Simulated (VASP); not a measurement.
# ZrHg (P4/mmm) in VASP: a series of runs

ZrHg is run at these levels: r2SCAN; tasks: single point.

Everything below comes from runs of VASP 6.6.1. Logs are shortened: lines on timing, memory, paths and dates and some standing lists are left out, and cuts for length are marked.

### Step 1. The cell of the first run

It takes space group P4/mmm (No. 123, tetragonal). The conventional cell has a = 3.061 Å, b = 3.061 Å, c = 4.242 Å, α = 90.00°, β = 90.00°, γ = 90.00°. Within 4.0 Å of Zr (site symmetry 4/mmm) lie 8 Hg at 3.03 Å and 4 Zr at 3.06 Å. Within 4.0 Å of Hg (site symmetry 4/mmm) lie 8 Zr at 3.03 Å and 4 Hg at 3.06 Å.

### Step 2. Single point, r2SCAN (19.87 Å³/atom)

Contents of POSCAR:

```
ZrHg
1.0
    3.0608653149      0.0000000000      0.0000000000
    0.0000000000      3.0608653149      0.0000000000
    0.0000000000      0.0000000000      4.2419203577
Zr Hg
1 1
Direct
    0.5000000000      0.5000000000      0.5000000000
    0.0000000000      0.0000000000      0.0000000000
```

Contents of INCAR.step1:

```
SYSTEM = ZrHg
  ALGO = Normal
  EDIFF = 1E-4
  ENCUT = 520
  GGA = PE
  ISMEAR = 0
  LASPH = .True.
  LCHARG = .False.
  LREAL = .False.
  LWAVE = .True.
  NBANDS = 19
  NELM = 60
  PREC = Accurate
  SIGMA = 0.1
```

Contents of INCAR.step2:

```
SYSTEM = ZrHg
  ALGO = Normal
  EDIFF = 1E-6
  ENCUT = 520
  ISIF = 2
  ISMEAR = 0
  ISTART = 1
  LASPH = .True.
  LCHARG = .True.
  LELF = .True.
  LMIXTAU = .True.
  LREAL = .False.
  LVHAR = .True.
  LWAVE = .False.
  METAGGA = R2SCAN
  NBANDS = 19
  NELM = 60
  PREC = Accurate
  SIGMA = 0.1
```

Contents of KPOINTS:

```
k-points
0
Gamma
  14 14 10
  0 0 0
```

Potentials or basis: VASP PAW PBE potentials, release 64 (Zr_sv, Hg).

On the command line:

```console
> cat potpaw_PBE.64/Zr_sv/POTCAR potpaw_PBE.64/Hg/POTCAR > POTCAR
> cp INCAR.step1 INCAR
> mpirun -np 1 vasp_std > vasp.out
> cp INCAR.step2 INCAR
> mpirun -np 1 vasp_std > vasp.out
```

OUTCAR:

```text
SYSTEM = ZrHg
   EDIFF = 1E-6
   ENCUT = 520
   ISIF = 2
   ISMEAR = 0
   ISTART = 1
   LASPH = .True.
   LREAL = .False.
   METAGGA = R2SCAN
   NELM = 60
   PREC = Accurate

 ion  position               nearest neighbor table
   1  0.500  0.500  0.500-   2 3.03   2 3.03   2 3.03   2 3.03   2 3.03   2 3.03   2 3.03   2 3.03

   2  0.000  0.000  0.000-   1 3.03   1 3.03   1 3.03   1 3.03   1 3.03   1 3.03   1 3.03   1 3.03

  LATTYP: Found a simple tetragonal cell.
 ALAT       =     3.0608653149
 C/A-ratio  =     1.3858565867

  Lattice vectors:

 A1 = (   3.0608653149,   0.0000000000,   0.0000000000)
 A2 = (   0.0000000000,   3.0608653149,   0.0000000000)
 A3 = (   0.0000000000,   0.0000000000,   4.2419203577)

Analysis of symmetry for initial positions (statically):
=====================================================================
 Subroutine PRICEL returns:
 Original cell was already a primitive cell.

 Routine SETGRP: Setting up the symmetry group for a
 simple tetragonal supercell.

 Subroutine GETGRP returns: Found 16 space group operations
 (whereof 16 operations were pure point group operations)
 out of a pool of 16 trial point group operations.

The static configuration has the point symmetry D_4h.

Analysis of symmetry for dynamics (positions and initial velocities):
=====================================================================
 Subroutine PRICEL returns:
 Original cell was already a primitive cell.

 Routine SETGRP: Setting up the symmetry group for a
 simple tetragonal supercell.

 Subroutine GETGRP returns: Found 16 space group operations
 (whereof 16 operations were pure point group operations)
 out of a pool of 16 trial point group operations.

The dynamic configuration has the point symmetry D_4h.

 Subroutine INISYM returns: Found 16 space group operations
 (whereof 16 operations are pure point group operations),
 and found     1 'primitive' translations

----------------------------------------------------------------------------------------

                                     Primitive cell

  volume of cell :      39.7421

  direct lattice vectors                    reciprocal lattice vectors
     3.060865315  0.000000000  0.000000000     0.326704999  0.000000000  0.000000000
     0.000000000  3.060865315  0.000000000     0.000000000  0.326704999  0.000000000
     0.000000000  0.000000000  4.241920358     0.000000000  0.000000000  0.235742285

  length of vectors
     3.060865315  3.060865315  4.241920358     0.326704999  0.326704999  0.235742285

  position of ions in fractional coordinates (direct lattice)
     0.500000000  0.500000000  0.500000000
     0.000000000  0.000000000  0.000000000

  ion indices of the primitive-cell ions
   primitive index   ion index
                 1           1
                 2           2

----------------------------------------------------------------------------------------

 KPOINTS: k-points

Automatic generation of k-mesh.
 Grid dimensions read from file:
 generate k-points for:   14   14   10

 Generating k-lattice:

  Cartesian coordinates                     Fractional coordinates (reciprocal lattice)
     0.023336071  0.000000000  0.000000000     0.071428571  0.000000000  0.000000000
     0.000000000  0.023336071  0.000000000     0.000000000  0.071428571  0.000000000
     0.000000000  0.000000000  0.023574229     0.000000000  0.000000000  0.100000000

  Length of vectors
     0.023336071  0.023336071  0.023574229

  Shift w.r.t. Gamma in fractional coordinates (k-lattice)
     0.000000000  0.000000000  0.000000000

 Subroutine IBZKPT returns following result:
 ===========================================

 Found    216 irreducible k-points:

 Following reciprocal coordinates:
            Coordinates               Weight
  0.000000  0.000000  0.000000      1.000000
  0.071429  0.000000  0.000000      4.000000
  0.142857  0.000000  0.000000      4.000000
  0.214286  0.000000  0.000000      4.000000
  0.285714  0.000000  0.000000      4.000000
  0.357143  0.000000  0.000000      4.000000
[... 51 lines left out ...]
      6      -0.4123      2.00000
[... 11 lines left out ...]
     18      17.0853      0.00000
     19      19.8386      0.00000

 k-point     6 :       0.3571    0.0000    0.0000
  band No.  band energies     occupation
      1     -42.8525      2.00000
      2     -20.4990      2.00000
      3     -20.3695      2.00000
      4     -19.7463      2.00000
      5      -1.1696      2.00000
      6      -0.5311      2.00000
[... 11 lines left out ...]
     18      16.5677      0.00000
     19      20.4130      0.00000

 k-point     7 :       0.4286    0.0000    0.0000
  band No.  band energies     occupation
      1     -42.8401      2.00000
      2     -20.6110      2.00000
      3     -20.3570      2.00000
      4     -19.7362      2.00000
      5      -1.1045      2.00000
      6      -0.6219      2.00000
[... 11 lines left out ...]
     18      17.1271      0.00000
     19      20.3676      0.00000

 k-point     8 :       0.5000    0.0000    0.0000
  band No.  band energies     occupation
      1     -42.8357      2.00000
      2     -20.6505      2.00000
      3     -20.3525      2.00000
      4     -19.7326      2.00000
      5      -1.0819      2.00000
      6      -0.6537      2.00000
[... 256 lines left out ...]
 k-point    20 :       0.4286    0.1429    0.0000
  band No.  band energies     occupation
      1     -42.8243      2.00000
      2     -20.5868      2.00000
      3     -20.3374      2.00000
      4     -19.8914      2.00000
      5      -0.7480      2.00000
      6      -0.6774      2.00000
[... 11 lines left out ...]
     18      17.4521      0.00000
     19      19.0973      0.00000

 k-point    21 :       0.5000    0.1429    0.0000
  band No.  band energies     occupation
      1     -42.8199      2.00000
      2     -20.6258      2.00000
      3     -20.3328      2.00000
      4     -19.8872      2.00000
      5      -0.7219      2.00000
      6      -0.7110      2.00000
[... 11 lines left out ...]
     18      18.6193      0.00000
     19      18.6982      0.00000

 k-point    22 :       0.2143    0.2143    0.0000
  band No.  band energies     occupation
      1     -42.8565      2.00000
      2     -20.3705      2.00000
      3     -20.1245      2.00000
      4     -20.0921      2.00000
      5      -0.6351      2.00000
      6      -0.5917      2.00000
[... 11 lines left out ...]
     18      15.1122      0.00000
     19      18.6378      0.00000

 k-point    23 :       0.2857    0.2143    0.0000
  band No.  band energies     occupation
      1     -42.8372      2.00000
      2     -20.3492      2.00000
      3     -20.2923      2.00000
      4     -20.0852      2.00000
      5      -0.6035      2.00000
      6      -0.4925      2.00000
[... 11 lines left out ...]
     18      15.8161      0.00000
     19      18.6230      0.00000

 k-point    24 :       0.3571    0.2143    0.0000
  band No.  band energies     occupation
      1     -42.8196      2.00000
      2     -20.4521      2.00000
      3     -20.3299      2.00000
      4     -20.0663      2.00000
      5      -0.6376      2.00000
      6      -0.6326      2.00000
[... 11 lines left out ...]
     18      16.5395      0.00000
     19      18.4868      0.00000

 [... further k-points ...]
[... 5 lines left out ...]
  --------------------------------------------------------------------------------------
  -------------------------------------------------------------------------------------
  Total        2.0897713      2.0897713      2.0544556      0.0000000     -0.0000000      0.0000000
  in kB       84.2477639     84.2477639     82.8240373      0.0000000     -0.0000000      0.0000000
  external PRESSURE =      83.7731884 kB  Pullay stress =       0.0000000 kB

 VOLUME and BASIS-vectors are now :
 -----------------------------------------------------------------------------
  energy-cutoff  :      520.00
  volume of cell :       39.74
      direct lattice vectors                 reciprocal lattice vectors
     3.060865315  0.000000000  0.000000000     0.326704999  0.000000000  0.000000000
     0.000000000  3.060865315  0.000000000     0.000000000  0.326704999  0.000000000
     0.000000000  0.000000000  4.241920358     0.000000000  0.000000000  0.235742285

 POSITION                                       TOTAL-FORCE (eV/Angst)
 -----------------------------------------------------------------------------------
      1.53043      1.53043      2.12096         0.000000      0.000000      0.000000
      0.00000      0.00000      0.00000         0.000000      0.000000      0.000000
 -----------------------------------------------------------------------------------
    total drift:                                0.000000      0.000000     -0.000000

  FREE ENERGIE OF THE ION-ELECTRON SYSTEM (eV)
  ---------------------------------------------------
  free  energy   TOTEN  =       -72.5144732337 eV

  energy  without entropy=      -72.5065399721  energy(sigma->0) =      -72.51050660
```

It took 3.3 min on 1 thread of Intel Xeon Platinum 8488C (Sapphire Rapids), shared host; peak memory 0.29 GiB.

Results:

| Quantity | Value |
| --- | --- |
| Free energy | -72.5145 eV |
| Pressure | 8.4 GPa |
| Band gap on the k mesh | zero (bands 12 and 13 overlap by 1.52 eV) |

Caveat: the cell stands under pressure; the PAW data sets were made with another functional, which shifts forces and pressure a little; spin-orbit coupling is left out, which moves the levels of the heavy elements.

### Step 3. Single point, r2SCAN (20.51 Å³/atom)

This run uses another cell than the first one, of 20.51 Å³/atom.

Contents of POSCAR:

```
ZrHg
1.0
    3.0986095895      0.0000000000      0.0000000000
    0.0000000000      3.0986095895      0.0000000000
    0.0000000000      0.0000000000      4.2713101723
Zr Hg
1 1
Direct
    0.5000000000      0.5000000000      0.5000000000
    0.0000000000      0.0000000000      0.0000000000
```

Contents of INCAR.step1:

```
SYSTEM = ZrHg
PREC = Accurate ; ENCUT = 520
ISMEAR = 0 ; SIGMA = 0.1
LREAL = .False. ; LASPH = .True.
NELM = 100 ; NBANDS = 19
GGA = PE ; ALGO = Normal
EDIFF = 1E-4 ; LWAVE = .True.
LCHARG = .False.
```

Contents of INCAR.step2:

```
SYSTEM = ZrHg
PREC = Accurate ; ENCUT = 520
EDIFF = 1E-6 ; ISMEAR = 0
SIGMA = 0.1 ; LREAL = .False.
LASPH = .True. ; NELM = 100
ALGO = Normal ; ISIF = 2
LWAVE = .False. ; LCHARG = .False.
METAGGA = R2SCAN ; LMIXTAU = .True.
NBANDS = 19 ; ISTART = 1
```

Contents of KPOINTS:

```
regular mesh
0
Gamma
  14 14 10
  0 0 0
```

Potentials or basis: VASP PAW PBE potentials, release 64 (Zr_sv, Hg).

On the command line:

```console
> cat potpaw_PBE.64/Zr_sv/POTCAR potpaw_PBE.64/Hg/POTCAR > POTCAR
> cp INCAR.step1 INCAR
> mpirun -np 1 vasp_std > vasp.out
> cp INCAR.step2 INCAR
> mpirun -np 1 vasp_std > vasp.out
```

It took 2.9 min on 1 thread of Intel Xeon Platinum 8488C (Sapphire Rapids), shared host; peak memory 0.29 GiB.

It converged, with:

* Free energy: -72.5638 eV
* Pressure: 4.0 GPa
* Band gap on the k mesh: zero (bands 12 and 13 overlap by 1.44 eV)

Stress tensor (GPa, compression positive):
```
4.08 0.00 0.00
0.00 4.08 0.00
0.00 0.00 3.97
```

Levels at points of the mesh, in eV from the Fermi level:
| k point | band 10 | band 11 | band 12 | band 13 | band 14 | band 15 |
| --- | --- | --- | --- | --- | --- | --- |
| (0.00, 0.00, 0.00) | -7.05 | -1.02 | -0.67 | 1.21 | 3.63 | 3.63 |
| (0.50, 0.00, 0.00) | -3.84 | -3.83 | -1.65 | -0.61 | 2.12 | 3.46 |
| (0.50, 0.50, 0.00) | -2.96 | 0.54 | 0.54 | 1.70 | 1.70 | 2.26 |
| (0.00, 0.00, 0.50) | -6.80 | -4.80 | -1.34 | 1.22 | 2.27 | 2.27 |
| (0.50, 0.00, 0.50) | -4.43 | -1.51 | -0.55 | -0.23 | 2.84 | 3.33 |
| (0.50, 0.50, 0.50) | -2.92 | -2.21 | -2.21 | 0.17 | 3.05 | 6.26 |

Caveat: the cell stands under pressure; the PAW data sets were made with another functional, which shifts forces and pressure a little; spin-orbit coupling is left out, which moves the levels of the heavy elements.

### Step 4. Single point, r2SCAN (21.77 Å³/atom)

This run uses another cell than the first one, of 21.77 Å³/atom.

Contents of POSCAR:

```
ZrHg
1.0
    3.1701417894      0.0000000000      0.0000000000
    0.0000000000      3.1701417894      0.0000000000
    0.0000000000      0.0000000000      4.3331422589
Zr Hg
1 1
Direct
    0.5000000000      0.5000000000      0.5000000000
    0.0000000000      0.0000000000      0.0000000000
```

Contents of INCAR.step1:

```
ALGO     = Normal         # electronic algorithm
EDIFF    = 1E-4           # SCF threshold, eV
ENCUT    = 520            # plane-wave cutoff, eV
GGA      = PE             # functional
ISMEAR   = 0              # smearing method
LASPH    = True           # aspherical terms in the spheres
LCHARG   = False          # write CHGCAR
LREAL    = False          # projectors in reciprocal space
LWAVE    = True           # write WAVECAR
NBANDS   = 19             # bands
NELM     = 100            # most SCF steps
PREC     = Accurate       # precision mode
SIGMA    = 0.1            # smearing width, eV
```

Contents of INCAR.step2:

```
ALGO     = Normal         # electronic algorithm
EDIFF    = 1E-7           # SCF threshold, eV
ENCUT    = 520            # plane-wave cutoff, eV
ISIF     = 2              # what is computed and relaxed
ISMEAR   = 0              # smearing method
ISTART   = 1            
LASPH    = True           # aspherical terms in the spheres
LCHARG   = False          # write CHGCAR
LMIXTAU  = True         
LREAL    = False          # projectors in reciprocal space
LWAVE    = False          # write WAVECAR
METAGGA  = R2SCAN         # meta-GGA
NBANDS   = 19             # bands
NELM     = 100            # most SCF steps
PREC     = Accurate       # precision mode
SIGMA    = 0.1            # smearing width, eV
```

Contents of KPOINTS:

```
k-points
0
Gamma
  14 14 10
```

On the command line:

```console
> cat potpaw_PBE.64/Zr_sv/POTCAR potpaw_PBE.64/Hg/POTCAR > POTCAR
> cp INCAR.step1 INCAR
> mpirun -np 1 vasp_std > vasp.out
> cp INCAR.step2 INCAR
> mpirun -np 1 vasp_std > vasp.out
```

It took 3.3 min on 1 thread of Intel Xeon Platinum 8488C (Sapphire Rapids), shared host; peak memory 0.3 GiB.

It converged, with:

| Property | Result |
| --- | --- |
| Free energy | -72.5724 eV |
| Pressure | -2.7 GPa |
| Band gap on the k mesh | zero (bands 12 and 13 overlap by 1.31 eV) |

Stress tensor (GPa, compression positive):
```
-2.70  0.00  0.00
 0.00 -2.70  0.00
 0.00  0.00 -2.80
```

Levels at points of the mesh, in eV from the Fermi level:
| k point | band 8 | band 9 | band 10 | band 11 | band 12 | band 13 | band 14 | band 15 | band 16 | band 17 |
| --- | --- | --- | --- | --- | --- | --- | --- | --- | --- | --- |
| (0.00, 0.00, 0.00) | -7.33 | -7.33 | -6.94 | -0.91 | -0.63 | 1.22 | 3.37 | 3.37 | 4.54 | 8.20 |
| (0.50, 0.00, 0.00) | -7.44 | -7.18 | -3.90 | -3.64 | -1.43 | -0.50 | 2.03 | 3.24 | 6.07 | 7.08 |
| (0.50, 0.50, 0.00) | -7.74 | -6.36 | -2.94 | 0.51 | 0.51 | 1.59 | 1.59 | 2.05 | 4.36 | 5.75 |
| (0.00, 0.00, 0.50) | -7.26 | -6.93 | -6.60 | -4.63 | -1.19 | 1.27 | 2.14 | 2.14 | 4.46 | 12.07 |
| (0.50, 0.00, 0.50) | -7.29 | -7.27 | -4.39 | -1.37 | -0.54 | -0.30 | 2.68 | 3.11 | 3.45 | 4.91 |
| (0.50, 0.50, 0.50) | -7.10 | -6.36 | -2.64 | -2.01 | -2.01 | -0.08 | 2.90 | 5.76 | 6.70 | 6.70 |

Caveat: the PAW data sets were made with another functional, which shifts forces and pressure a little; spin-orbit coupling is left out, which moves the levels of the heavy elements.

### Step 5. Single point, r2SCAN (22.41 Å³/atom)

This run uses another cell than the first one, of 22.41 Å³/atom.

Contents of POSCAR:

```
ZrHg
1.0
    3.2040617192      0.0000000000      0.0000000000
    0.0000000000      3.2040617192      0.0000000000
    0.0000000000      0.0000000000      4.3654318800
Zr Hg
1 1
Direct
    0.5000000000      0.5000000000      0.5000000000
    0.0000000000      0.0000000000      0.0000000000
```

Contents of INCAR.step1:

```
SYSTEM = ZrHg
ALGO = Normal ; EDIFF = 1E-4
ENCUT = 520 ; GGA = PE
ISMEAR = 0 ; LASPH = .True.
LCHARG = .False. ; LREAL = .False.
LWAVE = .True. ; NBANDS = 19
NELM = 100 ; PREC = Accurate
SIGMA = 0.1
```

Contents of INCAR.step2:

```
SYSTEM = ZrHg
ALGO = Normal ; EDIFF = 1E-6
ENCUT = 520 ; ISIF = 2
ISMEAR = 0 ; ISTART = 1
LASPH = .True. ; LCHARG = .False.
LMIXTAU = .True. ; LREAL = .False.
LWAVE = .False. ; METAGGA = R2SCAN
NBANDS = 19 ; NELM = 100
PREC = Accurate ; SIGMA = 0.1
```

Contents of KPOINTS:

```
k-points
0
Gamma
  14 14 10
  0 0 0
```

On the command line:

```console
> cat potpaw_PBE.64/Zr_sv/POTCAR potpaw_PBE.64/Hg/POTCAR > POTCAR
> cp INCAR.step1 INCAR
> mpirun -np 1 vasp_std > vasp.out
> cp INCAR.step2 INCAR
> mpirun -np 1 vasp_std > vasp.out
```

Wall time 3.6 min (1 thread of Intel Xeon Platinum 8488C (Sapphire Rapids), shared host); peak memory 0.3 GiB.

The run converged. Its results:

| Quantity | Value |
| --- | --- |
| Free energy | -72.5406 eV |
| Pressure | -5.4 GPa |
| Band gap on the k mesh | zero (bands 12 and 13 overlap by 1.25 eV) |

Stress tensor (GPa, compression positive):
```
-5.33  0.00  0.00
 0.00 -5.33  0.00
 0.00  0.00 -5.44
```

Levels at points of the mesh, in eV from the Fermi level:
| k point | band 9 | band 10 | band 11 | band 12 | band 13 | band 14 | band 15 | band 16 |
| --- | --- | --- | --- | --- | --- | --- | --- | --- |
| (0.00, 0.00, 0.00) | -7.26 | -6.89 | -0.87 | -0.62 | 1.22 | 3.25 | 3.25 | 4.38 |
| (0.50, 0.00, 0.00) | -7.12 | -3.92 | -3.54 | -1.34 | -0.46 | 1.98 | 3.13 | 5.84 |
| (0.50, 0.50, 0.00) | -6.35 | -2.93 | 0.50 | 0.50 | 1.53 | 1.53 | 1.96 | 4.17 |
| (0.00, 0.00, 0.50) | -6.88 | -6.51 | -4.55 | -1.13 | 1.28 | 2.08 | 2.08 | 4.31 |
| (0.50, 0.00, 0.50) | -7.18 | -4.36 | -1.30 | -0.54 | -0.33 | 2.61 | 3.00 | 3.32 |
| (0.50, 0.50, 0.50) | -6.34 | -2.51 | -1.92 | -1.92 | -0.20 | 2.82 | 5.53 | 6.45 |

Caveat: the cell stands under tension; the PAW data sets were made with another functional, which shifts forces and pressure a little; spin-orbit coupling is left out, which moves the levels of the heavy elements.

### Step 6. Overview

| cell | gap on the mesh (eV) | pressure (GPa) |
| --- | --- | --- |
| a = 3.061, b = 3.061, c = 4.242 Å, 2 atoms | none | 8.4 |
| a = 3.099, b = 3.099, c = 4.271 Å, 2 atoms | none | 4.0 |
| a = 3.170, b = 3.170, c = 4.333 Å, 2 atoms | none | -2.7 |
| a = 3.204, b = 3.204, c = 4.365 Å, 2 atoms | none | -5.4 |

Alike in all rows: task single point; level r2SCAN; potentials or basis VASP PAW PBE potentials, release 64 (Zr_sv, Hg); no spin polarisation; k mesh 14 × 14 × 10; cutoff (eV) 520; smearing gaussian 0.1 eV.

Caveats: the PAW data sets were made with another functional, which shifts forces and pressure a little; spin-orbit coupling is left out, which moves the levels of the heavy elements; the cell stands under pressure (at least some runs); the cell stands under tension (at least some runs).

Absolute energies hang on the potentials; compare differences alone.
